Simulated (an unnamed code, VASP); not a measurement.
# Cross-check of SrAl2S4 (SrAl2S4 (Cccm)) between VASP and the unnamed code, part 2 of 2

Aim: how closely do two programs agree when they are given the same cell, functional and k mesh?  The structure shown is the end of the unnamed-code relaxation below.

VASP 6.6.1 and the unnamed code.

So far: The structure; the unnamed code: relaxation, PBEsol.

## (3) VASP: single point, PBEsol

Level of this step: PBEsol; plane waves and PAW (Sr_sv, Al, S) (VASP).

The same cell, functional and mesh now go to VASP, with its own data sets and cutoff.

Lines of VASP's logs that name or quote its potential files are left out.

The input, INCAR:

```
SYSTEM = SrAl2S4
PREC = Accurate
ENCUT = 400
EDIFF = 1E-06
NELM = 100
ISMEAR = 0
SIGMA = 0.01
LREAL = .FALSE.
ALGO = Normal
GGA = PS
NBANDS = 54
LORBIT = 11
LWAVE = .FALSE.
LCHARG = .FALSE.
KPAR = 4
ISIF = 2
```

The input, POSCAR:

```
SrAl2S4
1.0
    2.9585427995     -5.1834082560      0.0000000000
    2.9585427995      5.1834082560      0.0000000000
    0.0000000000      0.0000000000     10.4147752922
Sr Al S
2 4 8
Direct
    0.5000000000      0.5000000000      0.2500000000
    0.5000000000      0.5000000000      0.7500000000
    0.7627812529      0.2396274244      0.0000000000
    0.2372187471      0.7603725756      0.0000000000
    0.7603725756      0.2372187471      0.5000000000
    0.2396274244      0.7627812529      0.5000000000
    0.3527276562      0.1821343158      0.0000000000
    0.6472723438      0.8178656842      0.0000000000
    0.8178656842      0.6472723438      0.5000000000
    0.1821343158      0.3527276562      0.5000000000
    0.5000000000      0.0000000000      0.3348619019
    0.0000000000      0.5000000000      0.1651380981
    0.5000000000      0.0000000000      0.6651380981
    0.0000000000      0.5000000000      0.8348619019
```

The input, KPOINTS:

```
Automatic mesh
0
Gamma
6 6 3
0 0 0
```

PAW data sets: Sr_sv, Al and S (PBE family, release 64).

Started as:

```
> mpirun -np 4 vasp_std
```

Numbers of over 12 decimals in the logs are rounded to 6 here.

What it wrote:

```text
[banner, memory and clock lines left out]
running    4 mpi-ranks, on    1 nodes
 distrk:  each k-point on    1 cores,    4 groups
 distr:  one band on    1 cores,    1 groups

 POSCAR found type information on POSCAR SrAlS
 POSCAR found :  3 types and      14 ions
|                                                                             |
|               ----> ADVICE to this user running VASP <----                  |
|                                                                             |
|     You enforced a specific xc type in the INCAR file but a different       |
|     [... a line on the potential file left out ...]
|     I HOPE YOU KNOW WHAT YOU ARE DOING!                                     |
|                                                                             |

 LDA part: xc-table for (Slater+PW92), standard interpolation
 POSCAR, INCAR and KPOINTS ok, starting setup
 FFT: planning ... GRIDC
 FFT: planning ... GRID_SOFT
 FFT: planning ... GRID
 WAVECAR not read
 entering main loop
       N       E                     dE             d eps       ncg     rms          rms(c)
DAV:   1     0.380520451547E+03    0.38052E+03   -0.29765E+04  2808   0.104E+03
DAV:   2    -0.406549383365E+02   -0.42118E+03   -0.40417E+03  3586   0.226E+02
DAV:   3    -0.767655189708E+02   -0.36111E+02   -0.35900E+02  3936   0.636E+01
DAV:   4    -0.781053271391E+02   -0.13398E+01   -0.13371E+01  4520   0.123E+01
DAV:   5    -0.781648871866E+02   -0.59560E-01   -0.59549E-01  4072   0.170E+00    0.265E+01
DAV:   6    -0.759541739845E+02    0.22107E+01   -0.41959E+00  3392   0.557E+00    0.167E+01
DAV:   7    -0.757454596136E+02    0.20871E+00   -0.29690E+00  3504   0.499E+00    0.314E+00
DAV:   8    -0.756939797868E+02    0.51480E-01   -0.50082E-01  3512   0.209E+00    0.168E+00
DAV:   9    -0.756975757112E+02   -0.35959E-02   -0.23601E-02  4096   0.464E-01    0.743E-01
DAV:  10    -0.756982985479E+02   -0.72284E-03   -0.35013E-03  3384   0.197E-01    0.504E-01
DAV:  11    -0.757000915035E+02   -0.17930E-02   -0.22064E-03  3418   0.154E-01    0.799E-02
DAV:  12    -0.757001942409E+02   -0.10274E-03   -0.78201E-05  4048   0.265E-02    0.590E-02
DAV:  13    -0.757004010544E+02   -0.20681E-03   -0.17616E-04  3162   0.362E-02    0.243E-02
DAV:  14    -0.757004368926E+02   -0.35838E-04   -0.43503E-05  3368   0.178E-02    0.111E-02
DAV:  15    -0.757004399959E+02   -0.31033E-05   -0.26318E-06  2944   0.473E-03    0.416E-03
DAV:  16    -0.757004413812E+02   -0.13852E-05   -0.15908E-06  2632   0.371E-03    0.161E-03
DAV:  17    -0.757004414050E+02   -0.23822E-07   -0.10868E-07  2328   0.115E-03
   1 F= -.75700441E+02 E0= -.75700441E+02  d E =-.147048E-71
```

From OUTCAR (step 3):

```text
ion  position               nearest neighbor table
   1  0.500  0.500  0.250-   7 3.07   8 3.07   9 3.07  10 3.07  11 3.11  12 3.11  11 3.11  12 3.11
                             3 3.76   4 3.76   5 3.76   6 3.76
   2  0.500  0.500  0.750-   7 3.07   8 3.07   9 3.07  10 3.07  13 3.11  14 3.11  13 3.11  14 3.11
                             3 3.76   4 3.76   5 3.76   6 3.76
   3  0.763  0.240  0.000-   8 2.25  12 2.27  14 2.27   7 2.29   4 2.95   4 2.98   2 3.76   1 3.76

  LATTYP: Found a base centered orthorhombic cell.
 ALAT       =     5.9170855990
 B/A-ratio  =     1.7520139499
 C/A-ratio  =     1.7601190853

 Subroutine GETGRP returns: Found  8 space group operations
 (whereof  4 operations were pure point group operations)

The static configuration has the point symmetry C_2h.
 The point group associated with its full space group is D_2h.

 Found     26 irreducible k-points:

   k-points           NKPTS =     26   k-points in BZ     NKDIM =     26   number of bands    NBANDS=     54

   dimension x,y,z NGX =    40 NGY =   40 NGZ =   70
   dimension x,y,z NGXF=    80 NGYF=   80 NGZF=  140

   ENCUT  =  400.0 eV  29.40 Ry    5.42 a.u.   9.73  9.73 16.98*2*pi/ulx,y,z

   NELECT =      80.0000    total number of electrons

 k-points in reciprocal lattice and weights: Automatic mesh
   0.00000000  0.00000000  0.00000000       0.009
   0.16666667  0.00000000  0.00000000       0.037
   0.33333333  0.00000000  0.00000000       0.037
   0.50000000 -0.00000000  0.00000000       0.019
   0.16666667  0.16666667  0.00000000       0.019
   0.33333333  0.16666667  0.00000000       0.037
   0.50000000  0.16666667  0.00000000       0.037
  -0.33333333  0.16666667  0.00000000       0.037
  -0.16666667  0.16666667  0.00000000       0.019
[...]
-0.33333333  0.33333333  0.33333333       0.037
   0.50000000  0.50000000  0.33333333       0.019

 average (electrostatic) potential at core
       1 -36.6712       2 -36.6712       3 -76.2252       4 -76.2252       5 -76.2252
       6 -76.2252       7 -87.1271       8 -87.1271       9 -87.1271      10 -87.1271
      11 -87.1234      12 -87.1234      13 -87.1234      14 -87.1234

 E-fermi :   2.7663

 k-point     1 :       0.0000    0.0000    0.0000
  band No.  band energies     occupation
    ...
     36       1.9734      2.00000
     37       2.4003      2.00000
     38       2.5669      2.00000
     39       2.6039      2.00000
     40       2.6091      2.00000
     41       6.4643      0.00000
     42       6.5648      0.00000
     43       7.1753      0.00000
     44       7.4007      0.00000
     45       7.6071      0.00000
    ...

 k-point     2 :       0.1667    0.0000    0.0000
  band No.  band energies     occupation
    ...
     36       1.9345      2.00000
     37       1.9696      2.00000
     38       2.4192      2.00000
     39       2.4729      2.00000
     40       2.5235      2.00000
     41       6.7626      0.00000
     42       6.9432      0.00000
     43       7.1590      0.00000
     44       7.4122      0.00000
     45       7.5758      0.00000
    ...

 k-point     3 :       0.3333    0.0000    0.0000
  band No.  band energies     occupation
    ...
     36       2.0005      2.00000
     37       2.0806      2.00000
     38       2.0860      2.00000
     39       2.1824      2.00000
     40       2.3706      2.00000
     41       6.8812      0.00000
     42       6.9809      0.00000
     43       7.3965      0.00000
     44       7.4334      0.00000
     45       7.5874      0.00000
    ...

  Total       -0.0767148      0.0800252      0.1106626     -0.0000000      0.0000000      0.0000000
  in kB       -0.3847838      0.4013879      0.5550579     -0.0000000      0.0000000      0.0000000
  external PRESSURE =       0.1905540 kB  Pullay stress =       0.0000000 kB

  energy-cutoff  :      400.00
  volume of cell :      319.43
      direct lattice vectors                 reciprocal lattice vectors
     2.958542799 -5.183408256  0.000000000     0.169002118 -0.096461628  0.000000000
     2.958542799  5.183408256  0.000000000     0.169002118  0.096461628  0.000000000
     0.000000000  0.000000000 10.414775292     0.000000000  0.000000000  0.096017434

 POSITION                                       TOTAL-FORCE (eV/Angst)
 -----------------------------------------------------------------------------------
      2.95854      0.00000      2.60369        -0.000000     -0.000000      0.000000
      2.95854      0.00000      7.81108        -0.000000     -0.000000     -0.000000
      2.96567     -2.71172      0.00000        -0.000607      0.003058      0.000000
      2.95142      2.71172      0.00000         0.000607     -0.003058      0.000000
      2.95142     -2.71172      5.20739         0.000607      0.003058      0.000000
      2.96567      2.71172      5.20739        -0.000607     -0.003058      0.000000
      1.58241     -0.88425      0.00000        -0.012805     -0.010682      0.000000
      4.33467      0.88425      0.00000         0.012805      0.010682     -0.000000
      4.33467     -0.88425      5.20739         0.012805     -0.010682     -0.000000
      1.58241      0.88425      5.20739        -0.012805      0.010682      0.000000
      1.47927     -2.59170      3.48751        -0.000000     -0.000000      0.009095
      1.47927      2.59170      1.71988        -0.000000     -0.000000     -0.009095
      1.47927     -2.59170      6.92726        -0.000000     -0.000000     -0.009095
      1.47927      2.59170      8.69490        -0.000000     -0.000000      0.009095
 -----------------------------------------------------------------------------------
    total drift:                                0.000000      0.000000      0.000000

  FREE ENERGIE OF THE ION-ELECTRON SYSTEM (eV)
  ---------------------------------------------------
  free  energy   TOTEN  =       -75.7004414050 eV

  energy  without entropy=      -75.7004414050  energy(sigma->0) =      -75.70044140

 total charge
# of ion       s       p       d       tot
------------------------------------------
    1        2.000   5.738   0.185   7.923
    2        2.000   5.738   0.185   7.923
    3        0.375   0.378   0.000   0.753
    4        0.375   0.378   0.000   0.753
    5        0.375   0.378   0.000   0.753
    6        0.375   0.378   0.000   0.753
    7        1.324   2.445   0.000   3.769
    8        1.324   2.445   0.000   3.769
    9        1.324   2.445   0.000   3.769
   10        1.324   2.445   0.000   3.769
   11        1.324   2.440   0.000   3.765
   12        1.324   2.440   0.000   3.765
   13        1.324   2.440   0.000   3.765
   14        1.324   2.440   0.000   3.765
--------------------------------------------------
tot         16.095  32.530   0.370  48.995

[... 3 further parts left out ...]
```

The gap is read on the k-mesh alone, so it is an upper bound where the band edges lie off the mesh.

## (4) Comparison

Known differences besides the PAW data sets themselves: fixed occupations in the unnamed code, narrow Gaussian smearing in VASP; the cutoff is 420 eV in the unnamed code and 400 eV in VASP; the unnamed code makes its cores anew for this functional, VASP keeps those of its PBE data sets; VASP leaves aspherical gradient terms in its spheres out (LASPH is not set), the unnamed code keeps them; the unnamed code's pressure holds a Pulay correction, VASP's none. Total energies have different zeros and are not compared.

The two programs side by side:

| quantity | unnamed code | VASP | difference |
| --- | --- | --- | --- |
| pressure (GPa) | 0.00 | 0.02 | -0.02 |
| gap on the k mesh (eV) | 3.825 | 3.823 | +0.002 |

At this near-relaxed geometry the largest component of a force difference is 14 meV/Å.

## (5) What moves the difference

How far does this hang on the set-up? Further runs change one program's set-up at a time, as the table lists.

| run | difference in gap on the k mesh (eV) |
| --- | --- |
| as above | 0.0020 |
| VASP with the data sets Sr_sv_GW, Al_GW and S_GW and a cutoff of 520 eV | 0.0021 |
| VASP with the data sets Sr_sv, Al and S_h and a cutoff of 650 eV | 0.0052 |

## (6) Results

| Property | Result |
| --- | --- |
| difference in gap on the k mesh (single point, PBEsol) | 0.0020 eV |
| r.m.s. force difference (single point, PBEsol) | 6.5 meV/Å |

In words: The r.m.s. force difference is 6.5 meV/Å (single point, PBEsol), within the 12 meV/Å picked in this series as the mark of a large difference. For single point, PBEsol: no further run halves the difference in gap on the k mesh (one raises it to 0.0052 eV). How closely two codes agree says nothing of how well the functional describes the real material.

[Lines on the potential files, build, host, timing and source positions are cut from VASP's logs without a mark.]

[Logs are printed without paths, hosts, clocks, repeated set-up lines and the standing remarks that a program may print on its own settings, such as how far it seeks lower states.]

[Hosts, paths, dates, database ids (printed as entryN), source tags and the programs' standing remarks are cut or masked in the printed files.]
